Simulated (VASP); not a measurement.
# CsEuCl3 (Pm-3m) in VASP: single point with LDA

Aim: the single point of CsEuCl3 with LDA.

Program: VASP 6.6.1. These are calculated values, not measurements. Logs are shortened: lines on timing, memory, paths and dates and some standing lists are left out, and cuts for length are marked.

## Step 1: The cell of the first run

It takes space group Pm-3m (No. 221, cubic). Conventional cell: a = 5.633 Å, b = 5.633 Å, c = 5.633 Å, α = 90.00°, β = 90.00°, γ = 90.00°. Cs (site symmetry m-3m) has 12 Cl at 3.98 Å and 8 Eu at 4.88 Å within 5.2 Å. Within 3.7 Å of Eu (site symmetry m-3m) lie 6 Cl at 2.82 Å. Cl (site symmetry 4/mmm) has 2 Eu at 2.82 Å within 3.7 Å.

## Step 2: Single point, LDA, collinear spin, ferromagnetic start

File INCAR:

```
SYSTEM = CsEuCl3
ALGO     = Normal         ! electronic algorithm
EDIFF    = 1E-7           ! SCF threshold, eV
ENCUT    = 520            ! plane-wave cutoff, eV
GGA      = CA             ! functional
ISIF     = 2              ! what is computed and relaxed
ISMEAR   = -1             ! smearing method
ISPIN    = 2              ! spin polarisation
LASPH    = .True.         ! aspherical terms in the spheres
LCHARG   = .True.         ! write CHGCAR
LELF     = .True.         ! ELF
LMAXMIX  = 6              ! l up to which the mixer works
LORBIT   = 11             ! projections on sites
LREAL    = .False.        ! projectors in reciprocal space
LVHAR    = .True.       
LWAVE    = .False.        ! write WAVECAR
MAGMOM   = 0 9.1 0 0 0    ! initial moments
NBANDS   = 36             ! bands
NELM     = 150            ! most SCF steps
PREC     = Accurate       ! precision mode
SIGMA    = 0.05           ! smearing width, eV
```

File KPOINTS:

```
k-points
0
Gamma
  4 4 4
  0 0 0
```

File POSCAR:

```
CsEuCl3
1.0
    5.6331400000      0.0000000000      0.0000000000
    0.0000000000      5.6331400000      0.0000000000
    0.0000000000      0.0000000000      5.6331400000
Cs Eu Cl
1 1 3
Direct
    0.0000000000      0.0000000000      0.0000000000
    0.5000000000      0.5000000000      0.5000000000
    0.5000000000      0.5000000000      0.0000000000
    0.5000000000      0.0000000000      0.5000000000
    0.0000000000      0.5000000000      0.5000000000
```

Potentials or basis: VASP PAW PBE potentials, release 64 (Cs_sv, Eu, Cl).

Started as:

```
> cat potpaw_PBE.64/Cs_sv/POTCAR potpaw_PBE.64/Eu/POTCAR potpaw_PBE.64/Cl/POTCAR > POTCAR
> mpirun -np 1 vasp_std > vasp.out
```

OUTCAR:

```text
SYSTEM = CsEuCl3
   EDIFF = 1E-7
   ENCUT = 520
   GGA = CA
   ISIF = 2
   ISMEAR = -1
   ISPIN = 2
   LASPH = .True.
   LORBIT = 11
   LREAL = .False.
   NELM = 150
   PREC = Accurate

 ion  position               nearest neighbor table
   1  0.000  0.000  0.000-
   2  0.500  0.500  0.500-   3 2.82   4 2.82   5 2.82   3 2.82   4 2.82   5 2.82
   3  0.500  0.500  0.000-   2 2.82   2 2.82
   4  0.500  0.000  0.500-   2 2.82   2 2.82
   5  0.000  0.500  0.500-   2 2.82   2 2.82

  LATTYP: Found a simple cubic cell.
 ALAT       =     5.6331400000

  Lattice vectors:

 A1 = (   5.6331400000,   0.0000000000,   0.0000000000)
 A2 = (   0.0000000000,   5.6331400000,   0.0000000000)
 A3 = (   0.0000000000,   0.0000000000,   5.6331400000)

Analysis of symmetry for initial positions (statically):
=====================================================================
 Subroutine PRICEL returns:
 Original cell was already a primitive cell.

 Routine SETGRP: Setting up the symmetry group for a
 simple cubic supercell.

 Subroutine GETGRP returns: Found 48 space group operations
 (whereof 48 operations were pure point group operations)
 out of a pool of 48 trial point group operations.

The static configuration has the point symmetry O_h .

Analysis of symmetry for dynamics (positions and initial velocities):
=====================================================================
 Subroutine PRICEL returns:
 Original cell was already a primitive cell.

 Routine SETGRP: Setting up the symmetry group for a
 simple cubic supercell.

 Subroutine GETGRP returns: Found 48 space group operations
 (whereof 48 operations were pure point group operations)
 out of a pool of 48 trial point group operations.

The dynamic configuration has the point symmetry O_h .

Analysis of structural, dynamic, and magnetic symmetry:
=====================================================================
 Subroutine PRICEL returns:
 Original cell was already a primitive cell.

 Routine SETGRP: Setting up the symmetry group for a
 simple cubic supercell.

 Subroutine GETGRP returns: Found 48 space group operations
 (whereof 48 operations were pure point group operations)
 out of a pool of 48 trial point group operations.

The overall configuration has the point symmetry O_h .

 Subroutine INISYM returns: Found 48 space group operations
[... 118 lines left out ...]
   LRPA    =     F    only Hartree local field effects (RPA)
 spin polarized calculation
  energy-cutoff  :      520.00
  volume of cell :      178.75
 maximum number of plane-waves:      4842
 NGX is ok and might be reduce to    42
   NGX = 21   NGY = 21   NGZ = 21

 number of electron      46.9999999 magnetization       6.9960367

 Free energy of the ion-electron system (eV)
  ---------------------------------------------------
  ext. energy  EPLUGINS =         0.00000000
  ---------------------------------------------------
  free energy    TOTEN  =       -30.37705194 eV

  energy without entropy =      -30.37326900  energy(sigma->0) =      -30.37516047

 E-fermi :   3.1299     XC(G=0):  -8.2778

 val. band max:        2.9034458856   @ k =   0.0000   0.0000   0.0000
 cond. band min:       3.1510200637   @ k =   0.0000   0.0000   0.0000
 fundamental gap:      0.2475741781
 Fermi energy:         3.1298544248

 spin component 1

 k-point     1 :       0.0000    0.0000    0.0000
  band No.  band energies     occupation
      1     -38.5380      1.00000
      2     -20.6165      1.00000
      3     -17.6674      1.00000
      4     -17.6674      1.00000
      5     -17.6674      1.00000
      6     -14.0096      1.00000
[... 369 lines left out ...]
     34       6.1057      0.00000
     35       7.2711      0.00000
 Fermi energy:         3.1298544248

 spin component 2

 k-point     1 :       0.0000    0.0000    0.0000
  band No.  band energies     occupation
      1     -35.7144      1.00000
      2     -20.6153      1.00000
      3     -15.6191      1.00000
      4     -15.6191      1.00000
      5     -15.6191      1.00000
      6     -13.9974      1.00000
[... 369 lines left out ...]
     34       7.2773      0.00000
     35       7.2773      0.00000
 [bands above 35 left out]

------------------------ aborting loop because EDIFF is reached ----------------------------------------

  FORCE on cell =-STRESS in cart. coord.  units (eV):
  Direction    XX          YY          ZZ          XY          YZ          ZX
  --------------------------------------------------------------------------------------
  -------------------------------------------------------------------------------------
  Total       -2.7574863     -2.7574863     -2.7574863      0.0000000      0.0000000      0.0000000
  in kB      -24.7156657    -24.7156657    -24.7156657      0.0000000      0.0000000      0.0000000
  external PRESSURE =     -24.7156657 kB  Pullay stress =       0.0000000 kB

 VOLUME and BASIS-vectors are now :
 -----------------------------------------------------------------------------
  energy-cutoff  :      520.00
  volume of cell :      178.75
      direct lattice vectors                 reciprocal lattice vectors
     5.633140000  0.000000000  0.000000000     0.177520885  0.000000000  0.000000000
     0.000000000  5.633140000  0.000000000     0.000000000  0.177520885  0.000000000
     0.000000000  0.000000000  5.633140000     0.000000000  0.000000000  0.177520885

 POSITION                                       TOTAL-FORCE (eV/Angst)
 -----------------------------------------------------------------------------------
      0.00000      0.00000      0.00000         0.000000      0.000000      0.000000
      2.81657      2.81657      2.81657         0.000000      0.000000      0.000000
      2.81657      2.81657      0.00000         0.000000      0.000000      0.000000
      2.81657      0.00000      2.81657         0.000000      0.000000      0.000000
      0.00000      2.81657      2.81657         0.000000      0.000000      0.000000
 -----------------------------------------------------------------------------------
    total drift:                                0.000000     -0.000000     -0.000000

  FREE ENERGIE OF THE ION-ELECTRON SYSTEM (eV)
  ---------------------------------------------------
  free  energy   TOTEN  =       -30.3770519402 eV

  energy  without entropy=      -30.3732690001  energy(sigma->0) =      -30.37516047

 total charge

# of ion       s       p       d       f       tot
--------------------------------------------------
    1        1.880   4.664   0.013   0.000   6.558
    2        2.019   5.720   0.250   6.783  14.771
    3        1.575   3.503   0.000   0.000   5.078
    4        1.575   3.503   0.000   0.000   5.078
    5        1.575   3.503   0.000   0.000   5.078
--------------------------------------------------
tot          8.623  20.892   0.263   6.783  36.561

 magnetization (x)

# of ion       s       p       d       f       tot
--------------------------------------------------
    1        0.000   0.000   0.001   0.000   0.001
    2       -0.010  -0.090   0.036   6.741   6.677
    3       -0.001  -0.013   0.000   0.000  -0.014
    4       -0.001  -0.013   0.000   0.000  -0.014
    5       -0.001  -0.013   0.000   0.000  -0.014
--------------------------------------------------
tot         -0.013  -0.130   0.037   6.741   6.635
```

OSZICAR:

```text
N       E                     dE             d eps       ncg     rms          rms(c)
DAV:   1     0.386313384393E+03    0.38631E+03   -0.18548E+04  2152   0.369E+03
DAV:   2     0.416953622272E+02   -0.34462E+03   -0.30319E+03  2328   0.619E+02
DAV:   3    -0.228274454713E+02   -0.64523E+02   -0.63798E+02  2268   0.151E+02
DAV:   4    -0.282860807138E+02   -0.54586E+01   -0.54413E+01  2808   0.357E+01
DAV:   5    -0.287292857661E+02   -0.44321E+00   -0.44283E+00  2304   0.995E+00    0.291E+01
DAV:   6    -0.303788060248E+02   -0.16495E+01   -0.32097E+00  2200   0.204E+01    0.176E+01
DAV:   7    -0.304331688040E+02   -0.54363E-01   -0.18296E+00  2248   0.160E+01    0.143E+01
DAV:   8    -0.304013658076E+02    0.31803E-01   -0.22402E-01  2724   0.366E+00    0.944E+00
DAV:   9    -0.303737286218E+02    0.27637E-01   -0.34522E-02  2300   0.108E+00    0.459E+00
DAV:  10    -0.303773375508E+02   -0.36089E-02   -0.44399E-02  2360   0.251E+00    0.294E+00
DAV:  11    -0.303775523352E+02   -0.21478E-03   -0.33114E-03  2676   0.459E-01    0.156E+00
DAV:  12    -0.303773414586E+02    0.21088E-03   -0.11306E-03  2520   0.393E-01    0.519E-01
DAV:  13    -0.303771047814E+02    0.23668E-03   -0.43485E-04  2464   0.114E-01    0.266E-01
DAV:  14    -0.303770535112E+02    0.51270E-04   -0.14620E-04  2520   0.807E-02    0.119E-01
DAV:  15    -0.303770514887E+02    0.20225E-05   -0.49879E-05  2408   0.695E-02    0.482E-02
DAV:  16    -0.303770517902E+02   -0.30151E-06   -0.98103E-06  2496   0.208E-02    0.186E-02
DAV:  17    -0.303770518880E+02   -0.97840E-07   -0.13250E-06  2296   0.102E-02    0.961E-03
DAV:  18    -0.303770519402E+02   -0.52159E-07   -0.17362E-07  1668   0.405E-03
   1 F= -.30377052E+02 E0= -.30375160E+02  d E =-.378294E-02  mag=     6.9960
```

Run time: 3.3 min. Hardware: 1 thread of Intel Xeon Platinum 8259CL at 2.50GHz (Skylake/Cascade Lake), shared host; peak memory 0.3 GiB.

What came out:

```yaml
Free_energy: -30.3771 eV
Pressure: -2.5 GPa
Band_gap_on_the_k_mesh: 0.25 eV, direct
Net_moment: 7.00 μB per cell
Site_moments: Cs +0.00; Eu +6.68; Cl -0.01 μB
Valence_electrons_inside_the_program's_atomic_spheres: Cs 6.56; Eu 14.77; Cl 5.08
```

Levels at points of the mesh, in eV from the valence-band top:
Spin up:
```
           k point  band 25  band 26  band 27  band 28  band 29  band 30
(0.00, 0.00, 0.00)     0.00     0.00     0.00     0.25     0.73     0.73
(0.50, 0.00, 0.00)    -0.09    -0.03    -0.03     0.97     1.94     2.01
(0.50, 0.50, 0.00)    -0.11    -0.10    -0.10     2.03     2.03     2.31
(0.50, 0.50, 0.50)    -0.18    -0.18    -0.18     2.18     2.18     2.18
```
Spin down:
```tsv
k point	band 16	band 17	band 18	band 19	band 20	band 21	band 22	band 23	band 24	band 25
(0.00, 0.00, 0.00)	-4.86	-4.86	-4.61	-4.61	-4.61	0.32	1.18	1.18	1.18	1.73
(0.50, 0.00, 0.00)	-5.08	-5.08	-4.99	-4.71	-4.71	1.51	1.94	2.28	2.64	2.64
(0.50, 0.50, 0.00)	-5.17	-4.99	-4.98	-4.98	-4.43	2.54	2.54	2.56	3.06	3.33
(0.50, 0.50, 0.50)	-5.62	-5.62	-4.41	-4.41	-4.41	2.09	2.09	2.09	2.36	3.95
```

Caveat: the PAW data sets were made with another functional, which shifts forces and pressure a little; spin-orbit coupling is left out, which moves the levels of the heavy elements; a cell with one magnetic atom can't hold antiferromagnetic order, which such compounds often take; without U or exact exchange the f levels are misplaced, which can shift volumes. The state reached can hang on the start; a lower one may exist.
